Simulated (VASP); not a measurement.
# Vibrations of CaF2 (Fluorite) at several levels of theory, part 3 of 3

Aim: the vibrations of CaF2 (Fluorite) at the zone centre, at several levels of theory. The starting structure is a measured crystal structure from the Crystallography Open Database.

VASP 6.6.1.

Results so far: LDA T2g 339.5 cm⁻¹; LDA at the measured cell T2g 301.4 cm⁻¹; PBEsol T2g 318.7 cm⁻¹.

**5. Modes with PBE**

Level of this step: PBE; plane waves and PAW (Ca_sv, F) (VASP).

PBE, the usual starting point, adds the gradient of the density. The cell comes from a relaxation at this level, not shown (41.91 Å³).

INCAR

```
SYSTEM = CaF2
PREC = Accurate
ENCUT = 520
EDIFF = 1E-08
NELM = 100
ISMEAR = 0
SIGMA = 0.03
LREAL = .FALSE.
ALGO = Normal
GGA = PE
NBANDS = 18
LORBIT = 11
LWAVE = .FALSE.
LCHARG = .FALSE.
KPAR = 2
IBRION = 8
LEPSILON = .TRUE.
ISIF = 2
```

POSCAR

```
CaF2
1.0
    0.0000000000      2.7569535831      2.7569535831
    2.7569535831      0.0000000000      2.7569535831
    2.7569535831      2.7569535831      0.0000000000
Ca F
1 2
Direct
    0.0000000000      0.0000000000      0.0000000000
    0.7500000000      0.7500000000      0.7500000000
    0.2500000000      0.2500000000      0.2500000000
```

KPOINTS

```
Automatic mesh
0
Gamma
8 8 8
0 0 0
```

PAW data sets: Ca_sv and F (PBE family, release 64).

Started as:

```console
$ mpirun -np 2 vasp_std
```

Output:

```text
[banner, memory and clock lines left out]
running    2 mpi-ranks, on    1 nodes
[...]
LDA part: xc-table for (Slater+PW92), standard interpolation
 POSCAR, INCAR and KPOINTS ok, starting setup
[...]
entering main loop
       N       E                     dE             d eps       ncg     rms          rms(c)
DAV:   1     0.218351054619E+03    0.21835E+03   -0.13536E+04  1044   0.134E+03
DAV:   2    -0.774760462043E+01   -0.22610E+03   -0.22068E+03  1238   0.364E+02
DAV:   3    -0.182901662340E+02   -0.10543E+02   -0.10502E+02  1166   0.847E+01
DAV:   4    -0.186489283139E+02   -0.35876E+00   -0.35846E+00  1710   0.119E+01
[...]
DAV:  15    -0.173404523312E+02   -0.12604E-07   -0.33099E-08  1232   0.188E-03    0.262E-04
DAV:  16    -0.173404523156E+02    0.15637E-07   -0.23226E-09   928   0.430E-04    0.363E-05
DAV:  17    -0.173404523164E+02   -0.82446E-09   -0.70031E-10   562   0.189E-04
   1 F= -.17340452E+02 E0= -.17340452E+02  d E =-.556507E-15
 Linear response reoptimize wavefunctions to high precision
[...]
RMM:  23    -0.415499690066E+00   -0.28348E-07   -0.61052E-08  4314   0.153E-04    0.757E-06
 first order change of Fermi-energy   0.12338E-04
 force on displaced ion       1 direction 1 :  -3.946   0.000   0.000
 Born effective charge ion    1 direction 1 :   2.360   0.000   0.000
 Linear response progress:
  Degree of freedom:   2/  2
       N       E                     dE             d eps       ncg     rms          rms(c)
RMM:   1    -0.542998577132E+00   -0.54300E+00    0.56172E-01  6600   0.450E+00
RMM:   2    -0.533043258533E+00    0.99553E-02   -0.16817E-02  5668   0.957E-01    0.885E-02
RMM:   3    -0.534534277606E+00   -0.14910E-02   -0.14379E-03  6815   0.208E-01    0.468E-02
RMM:   4    -0.536463491096E+00   -0.19292E-02   -0.62530E-04  6575   0.136E-01    0.118E-02
[...]
RMM:  14    -0.536609207556E+00   -0.44693E-07    0.10725E-07  8871   0.530E-05    0.628E-06
RMM:  15    -0.536609241715E+00   -0.34159E-07    0.56918E-08  8683   0.274E-05    0.201E-06
RMM:  16    -0.536609239144E+00    0.25713E-08    0.29801E-08  8794   0.137E-05    0.202E-06
 first order change of Fermi-energy   0.70704E-04
 force on displaced ion       2 direction 1 :  -4.281  -0.000  -0.000
 Born effective charge ion    2 direction 1 :  -1.181   0.000   0.000
 Born effective charges drift removed
 Linear response finished
```

The job ended after 9.3 min (2 MPI ranks of Intel Xeon Platinum 8488C (Sapphire Rapids), shared host; peak memory 0.77 GiB; 19 min of CPU time).

Parts of OUTCAR (step 5):

```text
  Total        0.0210386      0.0210386      0.0210386      0.0000000     -0.0000000      0.0000000
  in kB        0.8042833      0.8042833      0.8042833      0.0000000     -0.0000000      0.0000000
  external PRESSURE =       0.8042833 kB  Pullay stress =       0.0000000 kB

 POSITION                                       TOTAL-FORCE (eV/Angst)
 -----------------------------------------------------------------------------------
      0.00000      0.00000      0.00000         0.000000      0.000000      0.000000
      4.13543      4.13543      4.13543        -0.000000     -0.000000     -0.000000
      1.37848      1.37848      1.37848         0.000000      0.000000      0.000000
 -----------------------------------------------------------------------------------
    total drift:                                0.000000     -0.000000      0.000000

 MACROSCOPIC STATIC DIELECTRIC TENSOR (including local field effects in DFT)
 ------------------------------------------------------
           2.253705    -0.000000     0.000000
          -0.000000     2.253705     0.000000
           0.000000    -0.000000     2.253705
 ------------------------------------------------------

 MACROSCOPIC STATIC DIELECTRIC TENSOR IONIC CONTRIBUTION
 ------------------------------------------------------
           6.105862    -0.000000     0.000000
          -0.000000     6.105862     0.000000
           0.000000     0.000000     6.105862
 ------------------------------------------------------

[... 1 part as in an earlier step ...]

[... 1 further part left out ...]
```

With PBE the modes are T2g 307.3, T1u 234.3 cm⁻¹; the largest shift is -47.7 cm⁻¹, in T1u, from LDA.

**6. Modes with PBEsol + D3(BJ)**

D3 with Becke-Johnson damping keeps a finite attraction at short range. The cell comes from a relaxation at this level, not shown (39.14 Å³).

INCAR, as its differences from that of step 5:

```diff
@@ -9,3 +9,4 @@
 ALGO = Normal
-GGA = PE
+GGA = PS
+IVDW = 12
 NBANDS = 18
@@ -15,4 +16,6 @@
 KPAR = 2
-IBRION = 8
-LEPSILON = .TRUE.
+IBRION = 6
+NFREE = 2
+POTIM = 0.015
+NSW = 1
 ISIF = 2
```

POSCAR

```
CaF2
1.0
    0.0000000000      2.6947147544      2.6947147544
    2.6947147544      0.0000000000      2.6947147544
    2.6947147544      2.6947147544      0.0000000000
Ca F
1 2
Direct
    0.0000000000      0.0000000000      0.0000000000
    0.7500000000      0.7500000000      0.7500000000
    0.2500000000      0.2500000000      0.2500000000
```

KPOINTS is that of step 5.

Started as:

```console
$ mpirun -np 2 vasp_std
```

Output:

```text
[banner, memory and clock lines left out]
running    2 mpi-ranks, on    1 nodes
[...]
[... a notice as in an earlier step ...]

 LDA part: xc-table for (Slater+PW92), standard interpolation
 POSCAR, INCAR and KPOINTS ok, starting setup
[...]
entering main loop
       N       E                     dE             d eps       ncg     rms          rms(c)
DAV:   1     0.217361002343E+03    0.21736E+03   -0.13772E+04  1044   0.137E+03
DAV:   2    -0.816472180419E+01   -0.22553E+03   -0.21760E+03  1308   0.363E+02
DAV:   3    -0.186097013627E+02   -0.10445E+02   -0.10414E+02  1104   0.836E+01
DAV:   4    -0.189736975615E+02   -0.36400E+00   -0.36369E+00  1754   0.125E+01
[...]
DAV:  13    -0.178935808908E+02    0.24494E-06   -0.28191E-06  1298   0.136E-02    0.313E-03
DAV:  14    -0.178935806384E+02    0.25238E-06   -0.75239E-07  1198   0.729E-03    0.390E-04
DAV:  15    -0.178935806363E+02    0.20727E-08   -0.21562E-08  1182   0.145E-03
   1 F= -.18338515E+02 E0= -.18338515E+02  d E =-.302191E-25
[... from here on, the cycles between the ionic steps are left out ...]
   2 F= -.18337933E+02 E0= -.18337933E+02  d E =-.300824E-25
   3 F= -.18337933E+02 E0= -.18337933E+02  d E =-.301507E-25
   4 F= -.18337947E+02 E0= -.18337947E+02  d E =-.328152E-25
   5 F= -.18337947E+02 E0= -.18337947E+02  d E =-.322663E-25
 Finite differences progress:
  Degree of freedom:   2/  2
  Displacement:        2/  2
  Total:               4/  4
```

It took 89 s on 2 MPI ranks; peak memory 0.48 GiB; 2.9 min of CPU time.

Parts of OUTCAR (step 6):

```text
 Edisp (eV)   -0.44493

 Edisp (eV)   -0.44493

  Total       0.00499     0.00366     0.00366     0.00000    -0.04794     0.00000
  in kB       0.20439     0.14968     0.14968     0.00000    -1.96266     0.00000
  external pressure =        0.17 kB  Pullay stress =        0.00 kB

 POSITION                                       TOTAL-FORCE (eV/Angst)
 -----------------------------------------------------------------------------------
      0.00000      0.00000      0.00000        -0.038508     -0.000000     -0.000000
      4.02707      4.04207      4.04207         0.076298     -0.000000     -0.000000
      1.34736      1.34736      1.34736        -0.037790      0.000000      0.000000
 -----------------------------------------------------------------------------------
    total drift:                               -0.000882      0.000002      0.000002

  FREE ENERGIE OF THE ION-ELECTRON SYSTEM (eV)
  ---------------------------------------------------
  free  energy   TOTEN  =       -18.3379471845 eV

  energy  without entropy=      -18.3379471845  energy(sigma->0) =      -18.33794718

[... 1 part as in an earlier step ...]

[... 2 further parts left out ...]
[key lines of the parts left out:]
E-fermi :  -0.6530
```

The last energy, forces and stress in OUTCAR belong to the last displaced cell, not to that of POSCAR.

With PBEsol + D3(BJ) the modes are T2g 329.8, T1u 268.0 cm⁻¹; the largest shift is -14.0 cm⁻¹, in T1u, from LDA.

**7. Modes with r2SCAN**

r2SCAN adds the kinetic-energy density, costs more than a GGA and is run with LASPH. The cell comes from a relaxation at this level, not shown (40.50 Å³).

INCAR, as its differences from that of step 6:

```diff
@@ -9,4 +9,4 @@
 ALGO = Normal
-GGA = PS
-IVDW = 12
+METAGGA = R2SCAN
+LASPH = .TRUE.
 NBANDS = 18
```

POSCAR

```
CaF2
1.0
    0.0000000000      2.7256848952      2.7256848952
    2.7256848952      0.0000000000      2.7256848952
    2.7256848952      2.7256848952      0.0000000000
Ca F
1 2
Direct
    0.0000000000      0.0000000000      0.0000000000
    0.7500000000      0.7500000000      0.7500000000
    0.2500000000      0.2500000000      0.2500000000
```

KPOINTS is that of step 6.

Started as:

```console
$ mpirun -np 2 vasp_std
```

Output:

```text
[banner, memory and clock lines left out]
running    2 mpi-ranks, on    1 nodes
[...]
[... a notice as in an earlier step ...]

 LDA part: xc-table for (None), standard interpolation
 POSCAR, INCAR and KPOINTS ok, starting setup
[...]
entering main loop
       N       E                     dE             d eps       ncg     rms          rms(c)
DAV:   1     0.204687364708E+03    0.20469E+03   -0.13886E+04  1044   0.139E+03
DAV:   2    -0.226949852446E+02   -0.22738E+03   -0.22147E+03  1262   0.370E+02
DAV:   3    -0.333573138443E+02   -0.10662E+02   -0.10632E+02  1188   0.853E+01
DAV:   4    -0.337618776926E+02   -0.40456E+00   -0.40401E+00  1744   0.129E+01
[...]
DAV:  16    -0.259493910079E+02    0.20885E-07   -0.18048E-08   780   0.104E-03    0.569E-04
DAV:  17    -0.259493909749E+02    0.32950E-07   -0.27995E-08  1018   0.117E-03    0.386E-05
DAV:  18    -0.259493909846E+02   -0.96497E-08   -0.37520E-10   540   0.183E-04
   1 F= -.25949391E+02 E0= -.25949391E+02  d E =-.438554E-15
[... from here on, the cycles between the ionic steps are left out ...]
   2 F= -.25948766E+02 E0= -.25948766E+02  d E =-.377291E-15
   3 F= -.25948766E+02 E0= -.25948766E+02  d E =-.377402E-15
   4 F= -.25948805E+02 E0= -.25948805E+02  d E =-.531617E-15
   5 F= -.25948804E+02 E0= -.25948804E+02  d E =-.526489E-15
 Finite differences progress:
  Degree of freedom:   2/  2
  Displacement:        2/  2
  Total:               4/  4
```

Run time: 8.8 min. Hardware: 2 MPI ranks; peak memory 0.49 GiB.

OUTCAR, selected parts (step 7):

```text
  Total        0.0000413     -0.0011453     -0.0011453      0.0000000     -0.0462121      0.0000000
  in kB        0.0016322     -0.0453072     -0.0453072      0.0000000     -1.8281386      0.0000000
  external PRESSURE =      -0.0296607 kB  Pullay stress =       0.0000000 kB

 POSITION                                       TOTAL-FORCE (eV/Angst)
 -----------------------------------------------------------------------------------
      0.00000      0.00000      0.00000        -0.039282     -0.000000     -0.000000
      4.07353      4.08853      4.08853         0.077455      0.000000      0.000000
      1.36284      1.36284      1.36284        -0.038174      0.000000      0.000000
 -----------------------------------------------------------------------------------
    total drift:                                0.003278      0.000000      0.000000

  FREE ENERGIE OF THE ION-ELECTRON SYSTEM (eV)
  ---------------------------------------------------
  free  energy   TOTEN  =       -25.9488039632 eV

  energy  without entropy=      -25.9488039632  energy(sigma->0) =      -25.94880396

[... 1 part as in an earlier step ...]

[... 2 further parts left out ...]
[key lines of the parts left out:]
E-fermi :  -1.3559
```

With r2SCAN the modes are T2g 331.8, T1u 272.2 cm⁻¹; the largest shift is -9.8 cm⁻¹, in T1u, from LDA.

**8. Modes with r2SCAN + rVV10**

rVV10 adds a nonlocal correlation energy for dispersion. The cell comes from a relaxation at this level, not shown (40.04 Å³).

INCAR, as its differences from that of step 7:

```diff
@@ -10,2 +10,6 @@
 METAGGA = R2SCAN
+LUSE_VDW = .TRUE.
+IVDW_NL = 2
+BPARAM = 11.95
+CPARAM = 0.0093
 LASPH = .TRUE.
```

POSCAR

```
CaF2
1.0
    0.0000000000      2.7152736502      2.7152736502
    2.7152736502      0.0000000000      2.7152736502
    2.7152736502      2.7152736502      0.0000000000
Ca F
1 2
Direct
    0.0000000000      0.0000000000      0.0000000000
    0.7500000000      0.7500000000      0.7500000000
    0.2500000000      0.2500000000      0.2500000000
```

KPOINTS is that of step 7.

Started as:

```console
$ mpirun -np 2 vasp_std
```

Output:

```text
[banner, memory and clock lines left out]
running    2 mpi-ranks, on    1 nodes
[...]
|                                                                             |
|               ----> ADVICE to this user running VASP <----                  |
|                                                                             |
|     You have switched on vdW-DFT.                                           |
|     This routine was written and supplied by Jiri Klimes. We recommend      |
|     that you carefully read and cite the following publications:            |
|       J. Klimes, D.R. Bowler, A. Michelides                                 |
|          J. Phys.: Cond Matt. 22 022201 (2010)                              |
|       J. Klimes, D.R. Bowler, A. Michelides                                 |
|          Phys. Rev. B. 83, 195131 (2011)                                    |
|     and references therein.                                                 |
|                                                                             |

[...]
Total rVV10 correction in eV:      0.7535596    24.0018664
Total rVV10 correction in eV:      0.7535596    24.0018664
DAV:  17    -0.251923955450E+02    0.39649E-07   -0.19212E-08   814   0.984E-04    0.504E-05
Total rVV10 correction in eV:      0.7535597    24.0018664
Total rVV10 correction in eV:      0.7535597    24.0018664
DAV:  18    -0.251923955599E+02   -0.14948E-07   -0.40538E-10   534   0.191E-04    0.598E-06
Total rVV10 correction in eV:      0.7535596    24.0018664
Total rVV10 correction in eV:      0.7535596    24.0018664
DAV:  19    -0.251923955598E+02    0.14234E-09   -0.69463E-11   534   0.618E-05
Total rVV10 correction in eV:      0.7535596    24.0018664
Total rVV10 correction in eV:      0.7535596    24.0018664
Total rVV10 correction in eV:      0.7535596    24.0018664
Total rVV10 correction in eV:      0.7535596    24.0018664
   1 F= -.25192396E+02 E0= -.25192396E+02  d E =-.391751E-26
[... from here on, the cycles between the ionic steps are left out ...]
   2 F= -.25191731E+02 E0= -.25191731E+02  d E =-.315325E-26
   3 F= -.25191731E+02 E0= -.25191731E+02  d E =-.315426E-26
   4 F= -.25191786E+02 E0= -.25191786E+02  d E =-.540197E-26
   5 F= -.25191785E+02 E0= -.25191785E+02  d E =-.519322E-26
 Finite differences progress:
  Degree of freedom:   2/  2
  Displacement:        2/  2
  Total:               4/  4
```

The job ended after 11 min (2 MPI ranks; peak memory 0.66 GiB; 21 min of CPU time).

From OUTCAR (step 8):

```text
  Total       -0.0028214     -0.0039629     -0.0039629      0.0000000     -0.0512667      0.0000000
  in kB       -0.1129045     -0.1585830     -0.1585830      0.0000000     -2.0515189      0.0000000
  external PRESSURE =      -0.1433568 kB  Pullay stress =       0.0000000 kB

 POSITION                                       TOTAL-FORCE (eV/Angst)
 -----------------------------------------------------------------------------------
      0.00000      0.00000      0.00000        -0.041782      0.000000      0.000000
      4.05791      4.07291      4.07291         0.080882     -0.000000     -0.000000
      1.35764      1.35764      1.35764        -0.039100      0.000000      0.000000
 -----------------------------------------------------------------------------------
    total drift:                                0.003026      0.000000      0.000000

  FREE ENERGIE OF THE ION-ELECTRON SYSTEM (eV)
  ---------------------------------------------------
  free  energy   TOTEN  =       -25.1917845695 eV

  energy  without entropy=      -25.1917845695  energy(sigma->0) =      -25.19178457

[... 1 part as in an earlier step ...]

[... 2 further parts left out ...]
[key lines of the parts left out:]
E-fermi :  -1.2424
```

With r2SCAN + rVV10 the modes are T2g 338.0, T1u 280.8 cm⁻¹; the largest shift is -1.5 cm⁻¹, in T2g, from LDA.

**9. The runs compared**

```csv
run,T2g,T1u,method,core minutes
LDA,339.5,282.0,perturbation theory,10.7
LDA at the measured cell,301.4,232.4,perturbation theory,13.5
PBEsol,318.7,253.5,perturbation theory,18.7
PBE,307.3,234.3,perturbation theory,18.7
PBEsol + D3(BJ),329.8,268.0,finite displacements,2.97
r2SCAN,331.8,272.2,finite displacements,17.5
r2SCAN + rVV10,338.0,280.8,finite displacements,21.1
```

Modes are in cm⁻¹, degenerate ones as one, matched between runs by symmetry and order. A number in brackets counts the listed modes of one symmetry from the lowest. The symmetry labels come from an automatic analysis and can be wrong where levels nearly coincide. Core minutes are wall time times ranks of the run shown, on a shared host.

**10. What came out**

```json
{"T2g, LDA": "339.5 cm⁻¹", "T1u, LDA": "282.0 cm⁻¹", "T2g, LDA at the measured cell": "301.4 cm⁻¹", "T1u, LDA at the measured cell": "232.4 cm⁻¹", "T2g, PBEsol": "318.7 cm⁻¹", "T1u, PBEsol": "253.5 cm⁻¹", "T2g, PBE": "307.3 cm⁻¹", "T1u, PBE": "234.3 cm⁻¹", "T2g, PBEsol + D3(BJ)": "329.8 cm⁻¹", "T1u, PBEsol + D3(BJ)": "268.0 cm⁻¹", "T2g, r2SCAN": "331.8 cm⁻¹", "T1u, r2SCAN": "272.2 cm⁻¹", "T2g, r2SCAN + rVV10": "338.0 cm⁻¹", "T1u, r2SCAN + rVV10": "280.8 cm⁻¹"}
```

In words: On the cells relaxed at each level, the T2g mode of CaF2 (Fluorite), the highest of the listed ones in the run with LDA, lies between 307 cm⁻¹ (PBE) and 340 cm⁻¹ (LDA). On the cells relaxed at each level, the T1u mode of CaF2 (Fluorite), the lowest of the listed ones in the run with LDA, lies between 234 cm⁻¹ (PBE) and 282 cm⁻¹ (LDA). Taking the measured cell, +7.2 % in volume, instead of the one relaxed with LDA moves T1u by -49.6 cm⁻¹. Some levels use perturbation theory and the others finite displacements, so their times can't be compared. LASPH is on in some of these runs and off in others, which adds a little to the differences. The dielectric constants and Born charges in the logs aren't compared here; at a small gap they can be far off, and in a run without a gap they mean nothing. The translations, which should lie at zero, come out at up to 2.2 cm⁻¹ with r2SCAN and 2.3 cm⁻¹ with r2SCAN + rVV10; the modes of such a run are uncertain by as much or more. The frequencies are harmonic, and the splitting of polar modes by their long-range field is left out. Further runs on this material are not shown.

[Lines on the potential files, build, host, timing and source positions are cut from VASP's logs without a mark.]

[Logs are printed without paths, hosts, clocks, repeated set-up lines and the standing remarks that a program may print on its own settings, such as how far it seeks lower states.]

[Hosts, paths, dates, database ids (printed as entryN), source tags and the programs' standing remarks are cut or masked in the printed files.]
